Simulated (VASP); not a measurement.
# YRh2 (Fd-3m) in VASP: further runs, part 2 of 3

VASP 6.6.1. The steps go on from the part before.

### 3 Single point, PBEsol (16.67 Å³/atom)

This run uses another cell than the first one, of 16.67 Å³/atom.

INCAR

```
PREC = Accurate ; ENCUT = 520
EDIFF = 1E-6 ; ISMEAR = 0
SIGMA = 0.1 ; LREAL = F
LASPH = T ; NELM = 80
ALGO = Fast ; ISIF = 2
LWAVE = F ; LCHARG = F
GGA = PS ; NBANDS = 50
```

KPOINTS

```
Automatic mesh
0
Gamma
  8 8 8
```

POSCAR

```
YRh2
1.0
    0.0000000000      3.6841551271      3.6841551271
    3.6841551271      0.0000000000      3.6841551271
    3.6841551271      3.6841551271      0.0000000000
Y Rh
2 4
Direct
    0.0000000000      0.0000000000      0.0000000000
    0.2500000000      0.2500000000      0.2500000000
    0.6250000000      0.6250000000      0.6250000000
    0.1250000000      0.6250000000      0.6250000000
    0.6250000000      0.6250000000      0.1250000000
    0.6250000000      0.1250000000      0.6250000000
```

Potentials or basis: VASP PAW PBE potentials, release 64 (Y_sv, Rh_pv).

Run with:

```console
cat potpaw_PBE.64/Y_sv/POTCAR potpaw_PBE.64/Rh_pv/POTCAR > POTCAR
mpirun -np 1 vasp_std > vasp.out
```

OUTCAR:

```text
PREC = Accurate
   ENCUT = 520
   EDIFF = 1E-6
   ISMEAR = 0
   LREAL = F
   LASPH = T
   NELM = 80
   ISIF = 2
   GGA = PS

 ion  position               nearest neighbor table
   1  0.000  0.000  0.000-   3 3.05   5 3.05   6 3.05   3 3.05   4 3.05   5 3.05   4 3.05   6 3.05
                             4 3.05   5 3.05   6 3.05   3 3.05   2 3.19   2 3.19   2 3.19   2 3.19
   2  0.250  0.250  0.250-   4 3.05   5 3.05   6 3.05   4 3.05   6 3.05   3 3.05   4 3.05   5 3.05
                             3 3.05   5 3.05   6 3.05   3 3.05   1 3.19   1 3.19   1 3.19   1 3.19
   3  0.625  0.625  0.625-   4 2.61   5 2.61   6 2.61   5 2.61   6 2.61   4 2.61   1 3.05   2 3.05
                             1 3.05   2 3.05   1 3.05   2 3.05
   4  0.125  0.625  0.625-   3 2.61   5 2.61   6 2.61   3 2.61   5 2.61   6 2.61   2 3.05   1 3.05
                             1 3.05   2 3.05   2 3.05   1 3.05
   5  0.625  0.625  0.125-   3 2.61   3 2.61   4 2.61   6 2.61   6 2.61   4 2.61   1 3.05   2 3.05
                             1 3.05   2 3.05   1 3.05   2 3.05
   6  0.625  0.125  0.625-   3 2.61   5 2.61   3 2.61   4 2.61   5 2.61   4 2.61   2 3.05   1 3.05
                             2 3.05   2 3.05   1 3.05   1 3.05

  LATTYP: Found a face centered cubic cell.
 ALAT       =     7.3683102542

  Lattice vectors:

 A1 = (   0.0000000000,   3.6841551271,   3.6841551271)
 A2 = (   3.6841551271,   0.0000000000,   3.6841551271)
 A3 = (   3.6841551271,   3.6841551271,   0.0000000000)

Analysis of symmetry for initial positions (statically):
=====================================================================
 Subroutine PRICEL returns:
 Original cell was already a primitive cell.

 Routine SETGRP: Setting up the symmetry group for a
 face centered cubic supercell.

 Subroutine GETGRP returns: Found 48 space group operations
 (whereof 24 operations were pure point group operations)
 out of a pool of 48 trial point group operations.

The static configuration has the point symmetry T_d .
 The point group associated with its full space group is O_h .

Analysis of symmetry for dynamics (positions and initial velocities):
=====================================================================
 Subroutine PRICEL returns:
 Original cell was already a primitive cell.

 Routine SETGRP: Setting up the symmetry group for a
 face centered cubic supercell.

 Subroutine GETGRP returns: Found 48 space group operations
 (whereof 24 operations were pure point group operations)
 out of a pool of 48 trial point group operations.

The dynamic configuration has the point symmetry T_d .
 The point group associated with its full space group is O_h .

 Subroutine INISYM returns: Found 48 space group operations
 (whereof 24 operations are pure point group operations),
 and found     1 'primitive' translations

----------------------------------------------------------------------------------------

                                     Primitive cell

  volume of cell :     100.0101

  direct lattice vectors                    reciprocal lattice vectors
     0.000000000  3.684155127  3.684155127    -0.135716326  0.135716326  0.135716326
     3.684155127  0.000000000  3.684155127     0.135716326 -0.135716326  0.135716326
     3.684155127  3.684155127  0.000000000     0.135716326  0.135716326 -0.135716326

  length of vectors
     5.210182147  5.210182147  5.210182147     0.235067573  0.235067573  0.235067573

  position of ions in fractional coordinates (direct lattice)
     0.000000000  0.000000000  0.000000000
     0.250000000  0.250000000  0.250000000
     0.625000000  0.625000000  0.625000000
     0.125000000  0.625000000  0.625000000
     0.625000000  0.625000000  0.125000000
[... 44 lines left out ...]
  0.125000  0.125000  0.000000      6.000000
[... 16 lines left out ...]
  0.500000  0.250000  0.125000     48.000000
 -0.375000  0.250000  0.125000     24.000000
 [... further k-points ...]
   k-points           NKPTS =     29   k-points in BZ     NKDIM =     29   number of bands    NBANDS=     50
   number of dos      NEDOS =    301   number of ions     NIONS =      6
   total plane-waves  NPLWV =  64000
   dimension x,y,z NGX =    40 NGY =   40 NGZ =   40
   dimension x,y,z NGXF=    80 NGYF=   80 NGZF=   80
   ions per type =               2   4
   NGX,Y,Z   is equivalent  to a cutoff of  12.76, 12.76, 12.76 a.u.
   NGXF,Y,Z  is equivalent  to a cutoff of  25.53, 25.53, 25.53 a.u.
 SYSTEM =  unknown system
   PREC   = accura    normal or accurate (medium, high low for compatibility)
   ISTART =      0    job   : 0-new  1-cont  2-samecut
   ICHARG =      2    charge: 1-file 2-atom 10-const
   ISPIN  =      1    spin polarized calculation?
   LNONCOLLINEAR =      F non collinear calculations
   LSORBIT =      F    spin-orbit coupling
   LASPH  =      T    aspherical Exc in radial PAW
   ENCUT  =  520.0 eV  38.22 Ry    6.18 a.u.   9.69  9.69  9.69*2*pi/ulx,y,z
   NELM   =     80;   NELMIN=  2; NELMDL= -5     # of ELM steps
   EDIFF  = 0.1E-05   stopping-criterion for ELM
   LREAL  =      F    real-space projection
   EDIFFG = 0.1E-04   stopping-criterion for IOM
   NSW    =      0    number of steps for IOM
   IBRION =     -1    ionic relax: 0-MD 1-quasi-New 2-CG
   NFREE  =      0    steps in history (QN), initial steepest desc. (CG)
   ISIF   =      2    stress and relaxation
   ISYM   =      2    0-nonsym 1-usesym 2-fastsym
   POTIM  = 0.5000    time-step for ionic-motion
   TEBEG  =    0.0;   TEEND  =   0.0 temperature during run
   PSTRESS=    0.0 pullay stress
   NELECT =      82.0000    total number of electrons
   NUPDOWN=      -1.0000    fix difference up-down
   EMIN   =  10.00;   EMAX   =-10.00  energy-range for DOS
   EFERMI =   0.00;   METHOD = LEGACY
   ISMEAR =     0;   SIGMA  =   0.10  broadening in eV -4-tet -1-fermi 0-gaus
   EFERMI_NEDOS =   21; number of points for ismear=-14 and -15
   IALGO  =     68    algorithm
   IMIX   =      4    mixing-type and parameters
     AMIX     =   0.40;   BMIX     =  1.00
     AMIX_MAG =   1.60;   BMIX_MAG =  1.00
  volume/ion in A,a.u.               =      16.67       112.48
  Fermi-wavevector in a.u.,A,eV,Ry     =   1.532257  2.895545 31.943904  2.347811
  Thomas-Fermi vector in A             =   2.639488
   LORBIT       =      0    0 simple, 1 ext, 2 COOP (PROOUT), +10 PAW based schemes
   GGA     = PS    functional components
   LHFCALC =     F    Hartree Fock is set to
   AEXX    =    0.0000 exact exchange contribution
   IVDW    =     0    specifies the selected vdW correction
   LEPSILON=     F    determine dielectric tensor
   LRPA    =     F    only Hartree local field effects (RPA)
 non-spin polarized calculation
 RMM-DIIS sequential band-by-band and
 Gauss-broadening in eV      SIGMA  =   0.10
  energy-cutoff  :      520.00
  volume of cell :      100.01
 maximum number of plane-waves:      2733
   NGX = 19   NGY = 19   NGZ = 19

 number of electron      81.9999984 magnetization

 Free energy of the ion-electron system (eV)
  ---------------------------------------------------
  ext. energy  EPLUGINS =         0.00000000
  ---------------------------------------------------
  free energy    TOTEN  =       -50.53265576 eV

  energy without entropy =      -50.52324672  energy(sigma->0) =      -50.52795124

 E-fermi :   8.6326     XC(G=0): -12.8120

 val. band max:        8.6293573360   @ k =   0.2500   0.2500   0.0000
 cond. band min:       8.7285627495   @ k =   0.2500   0.1250   0.0000
 fundamental gap:      0.0992054136
 Fermi energy:         8.6325661726

 k-point     1 :       0.0000    0.0000    0.0000
  band No.  band energies     occupation
      1     -38.2032      2.00000
      2     -37.7387      2.00000
      3     -37.7387      2.00000
      4     -37.7387      2.00000
      5     -37.5815      2.00000
      6     -37.5815      2.00000
[... 1261 lines left out ...]
     49      11.8437      0.00000
     50      12.2977      0.00000

 [... further k-points ...]
[... 5 lines left out ...]
  --------------------------------------------------------------------------------------
  -------------------------------------------------------------------------------------
  Total        3.4447906      3.4447906      3.4447906      0.0000000      0.0000000      0.0000000
  in kB       55.1860985     55.1860985     55.1860985      0.0000000      0.0000000      0.0000000
  external PRESSURE =      55.1860985 kB  Pullay stress =       0.0000000 kB

 VOLUME and BASIS-vectors are now :
 -----------------------------------------------------------------------------
  energy-cutoff  :      520.00
  volume of cell :      100.01
      direct lattice vectors                 reciprocal lattice vectors
     0.000000000  3.684155127  3.684155127    -0.135716326  0.135716326  0.135716326
     3.684155127  0.000000000  3.684155127     0.135716326 -0.135716326  0.135716326
     3.684155127  3.684155127  0.000000000     0.135716326  0.135716326 -0.135716326

 POSITION                                       TOTAL-FORCE (eV/Angst)
 -----------------------------------------------------------------------------------
      0.00000      0.00000      0.00000        -0.000000     -0.000000     -0.000000
      1.84208      1.84208      1.84208         0.000000      0.000000      0.000000
      4.60519      4.60519      4.60519         0.000000     -0.000000      0.000000
      4.60519      2.76312      2.76312         0.000000     -0.000000      0.000000
      2.76312      2.76312      4.60519         0.000000     -0.000000      0.000000
      2.76312      4.60519      2.76312         0.000000     -0.000000      0.000000
 -----------------------------------------------------------------------------------
    total drift:                                0.000000      0.000000      0.000000

  FREE ENERGIE OF THE ION-ELECTRON SYSTEM (eV)
  ---------------------------------------------------
  free  energy   TOTEN  =       -50.5326557617 eV

  energy  without entropy=      -50.5232467203  energy(sigma->0) =      -50.52795124
```

OSZICAR:

```text
N       E                     dE             d eps       ncg     rms          rms(c)
DAV:   1     0.913924596730E+03    0.91392E+03   -0.48792E+04  2900   0.181E+03
DAV:   2    -0.120978382756E+02   -0.92602E+03   -0.90010E+03  3150   0.542E+02
DAV:   3    -0.515394329427E+02   -0.39442E+02   -0.38248E+02  4040   0.105E+02
[... 11 lines left out ...]
RMM:  15    -0.505326918253E+02    0.17300E-03   -0.23411E-04  3963   0.742E-02    0.125E-01
RMM:  16    -0.505326599105E+02    0.31915E-04   -0.10671E-04  3844   0.422E-02    0.604E-02
RMM:  17    -0.505326564930E+02    0.34175E-05   -0.39639E-05  3917   0.184E-02    0.302E-02
RMM:  18    -0.505326558705E+02    0.62251E-06   -0.11385E-05  3127   0.105E-02    0.949E-03
RMM:  19    -0.505326557617E+02    0.10880E-06   -0.34030E-06  2477   0.620E-03
   1 F= -.50532656E+02 E0= -.50527951E+02  d E =-.940904E-02
```

Wall time 1.8 min (1 thread of AMD EPYC 9R45 (Zen 5), shared host); peak memory 0.29 GiB.

What came out:

```
Free energy            : -50.5327 eV
Pressure               : 5.5 GPa
Band gap on the k mesh : zero (bands 41 and 42 overlap by 1.11 eV)
```

Levels at points of the mesh, in eV from the Fermi level:
| k point | band 37 | band 38 | band 39 | band 40 | band 41 | band 42 | band 43 | band 44 | band 45 | band 46 |
| --- | --- | --- | --- | --- | --- | --- | --- | --- | --- | --- |
| (0.00, 0.00, 0.00) | -0.75 | -0.75 | -0.56 | -0.56 | 0.47 | 0.47 | 0.47 | 1.58 | 1.58 | 1.58 |
| (0.50, 0.00, 0.00) | -0.89 | -0.87 | -0.87 | -0.44 | -0.44 | 1.17 | 1.17 | 1.58 | 1.78 | 1.91 |
| (0.50, 0.50, 0.00) | -1.91 | -1.91 | -0.70 | -0.70 | -0.64 | -0.64 | 0.65 | 0.65 | 2.36 | 2.36 |

Caveat: the cell stands under pressure; the PAW data sets were made with another functional, which shifts forces and pressure a little.

### 4 Single point, PBEsol

This run uses another cell than the first one, of 17.18 Å³/atom.

INCAR

```
ALGO = Fast
EDIFF = 1E-7
ENCUT = 520
GGA = PS
ISIF = 2
ISMEAR = 0
LASPH = True
LCHARG = False
LREAL = False
LWAVE = False
NBANDS = 50
NELM = 60
PREC = Accurate
SIGMA = 0.1
```

KPOINTS

```
k-points
0
Gamma
  8 8 8
```

POSCAR, as its differences from that of step 3:

```diff
@@ -2,5 +2,5 @@
 1.0
-    0.0000000000      3.6841551271      3.6841551271
-    3.6841551271      0.0000000000      3.6841551271
-    3.6841551271      3.6841551271      0.0000000000
+    0.0000000000      3.7217511434      3.7217511434
+    3.7217511434      0.0000000000      3.7217511434
+    3.7217511434      3.7217511434      0.0000000000
 Y Rh
```

Run with:

```console
cat potpaw_PBE.64/Y_sv/POTCAR potpaw_PBE.64/Rh_pv/POTCAR > POTCAR
mpirun -np 1 vasp_std > vasp.out
```

It took 2.5 min on 1 thread of AMD EPYC 9R45 (Zen 5), shared host; peak memory 0.3 GiB.

It converged, with:

```
Free energy            : -50.5847 eV
Pressure               : -0.1 GPa
Band gap on the k mesh : zero (bands 41 and 42 overlap by 1.08 eV)
```

Levels at points of the mesh, in eV from the Fermi level:
```
           k point  band 37  band 38  band 39  band 40  band 41  band 42  band 43  band 44  band 45  band 46
(0.00, 0.00, 0.00)    -0.72    -0.72    -0.49    -0.49     0.46     0.46     0.46     1.49     1.49     1.49
(0.50, 0.00, 0.00)    -0.85    -0.84    -0.84    -0.43    -0.43     1.18     1.18     1.49     1.73     1.85
(0.50, 0.50, 0.00)    -1.88    -1.88    -0.68    -0.68    -0.62    -0.62     0.62     0.62     2.31     2.31
```

Caveat: the PAW data sets were made with another functional, which shifts forces and pressure a little.

### 5 Single point, PBEsol (17.70 Å³/atom)

This run uses another cell than the first one, of 17.70 Å³/atom.

INCAR

```
PREC = Accurate
ENCUT = 520
EDIFF = 1E-7
ISMEAR = 0
SIGMA = 0.1
LREAL = F
LASPH = T
NELM = 60
ALGO = Fast
ISIF = 2
LWAVE = F
LCHARG = F
GGA = PS
NBANDS = 50
```

KPOINTS

```
regular mesh
0
Gamma
  8 8 8
```

POSCAR, as its differences from that of step 4:

```diff
@@ -2,5 +2,5 @@
 1.0
-    0.0000000000      3.7217511434      3.7217511434
-    3.7217511434      0.0000000000      3.7217511434
-    3.7217511434      3.7217511434      0.0000000000
+    0.0000000000      3.7586025612      3.7586025612
+    3.7586025612      0.0000000000      3.7586025612
+    3.7586025612      3.7586025612      0.0000000000
 Y Rh
```

Run with:

```console
cat potpaw_PBE.64/Y_sv/POTCAR potpaw_PBE.64/Rh_pv/POTCAR > POTCAR
mpirun -np 1 vasp_std > vasp.out
```

Wall time 2.3 min (1 thread of AMD EPYC 9R45 (Zen 5), shared host); peak memory 0.3 GiB.

Results (log left out):

| Item | Value |
| --- | --- |
| Free energy | -50.5366 eV |
| Pressure | -4.9 GPa |
| Band gap on the k mesh | zero (bands 41 and 42 overlap by 1.05 eV) |

Levels at points of the mesh, in eV from the Fermi level:
| k point | band 37 | band 38 | band 39 | band 40 | band 41 | band 42 | band 43 | band 44 | band 45 | band 46 |
| --- | --- | --- | --- | --- | --- | --- | --- | --- | --- | --- |
| (0.00, 0.00, 0.00) | -0.69 | -0.69 | -0.43 | -0.43 | 0.45 | 0.45 | 0.45 | 1.41 | 1.41 | 1.41 |
| (0.50, 0.00, 0.00) | -0.82 | -0.80 | -0.80 | -0.42 | -0.42 | 1.19 | 1.19 | 1.41 | 1.69 | 1.80 |
| (0.50, 0.50, 0.00) | -1.84 | -1.84 | -0.65 | -0.65 | -0.59 | -0.59 | 0.60 | 0.60 | 2.26 | 2.26 |

Caveat: the cell stands under tension; the PAW data sets were made with another functional, which shifts forces and pressure a little.

### 6 Single point, PBEsol (18.21 Å³/atom)

This run uses another cell than the first one, of 18.21 Å³/atom.

INCAR

```
SYSTEM = YRh2
ALGO     = Fast           ! electronic algorithm
EDIFF    = 1E-6           ! SCF threshold, eV
ENCUT    = 520            ! plane-wave cutoff, eV
GGA      = PS             ! functional
ISIF     = 2              ! what is computed and relaxed
ISMEAR   = 0              ! smearing method
LASPH    = .TRUE.         ! aspherical terms in the spheres
LCHARG   = .FALSE.        ! write CHGCAR
LREAL    = .FALSE.        ! projectors in reciprocal space
LWAVE    = .FALSE.        ! write WAVECAR
NBANDS   = 50             ! bands
NELM     = 80             ! most SCF steps
PREC     = Accurate       ! precision mode
SIGMA    = 0.1            ! smearing width, eV
```

KPOINTS

```
k-points
0
G
  8 8 8
  0 0 0
```

POSCAR, as its differences from that of step 5:

```diff
@@ -2,5 +2,5 @@
 1.0
-    0.0000000000      3.7586025612      3.7586025612
-    3.7586025612      0.0000000000      3.7586025612
-    3.7586025612      3.7586025612      0.0000000000
+    0.0000000000      3.7947451876      3.7947451876
+    3.7947451876      0.0000000000      3.7947451876
+    3.7947451876      3.7947451876      0.0000000000
 Y Rh
```

Potentials or basis: VASP PAW PBE potentials, release 64 (Y_sv, Rh_pv).

Run with:

```console
cat potpaw_PBE.64/Y_sv/POTCAR potpaw_PBE.64/Rh_pv/POTCAR > POTCAR
mpirun -np 1 vasp_std > vasp.out
```

It took 2.5 min on 1 thread of AMD EPYC 9R45 (Zen 5), shared host; peak memory 0.3 GiB.

It converged, with:

```
Free energy            : -50.4039 eV
Pressure               : -8.9 GPa
Band gap on the k mesh : zero (bands 41 and 42 overlap by 1.02 eV)
```

Levels at points of the mesh, in eV from the Fermi level:
```csv
k point,band 39,band 40,band 41,band 42,band 43,band 44
"(0.00, 0.00, 0.00)",-0.38,-0.38,0.45,0.45,0.45,1.34
"(0.50, 0.00, 0.00)",-0.77,-0.41,-0.41,1.19,1.19,1.34
"(0.50, 0.50, 0.00)",-0.62,-0.62,-0.57,-0.57,0.57,0.57
```

Caveat: the cell stands under tension; the PAW data sets were made with another functional, which shifts forces and pressure a little.

(Part 2 of 3 ends here.)
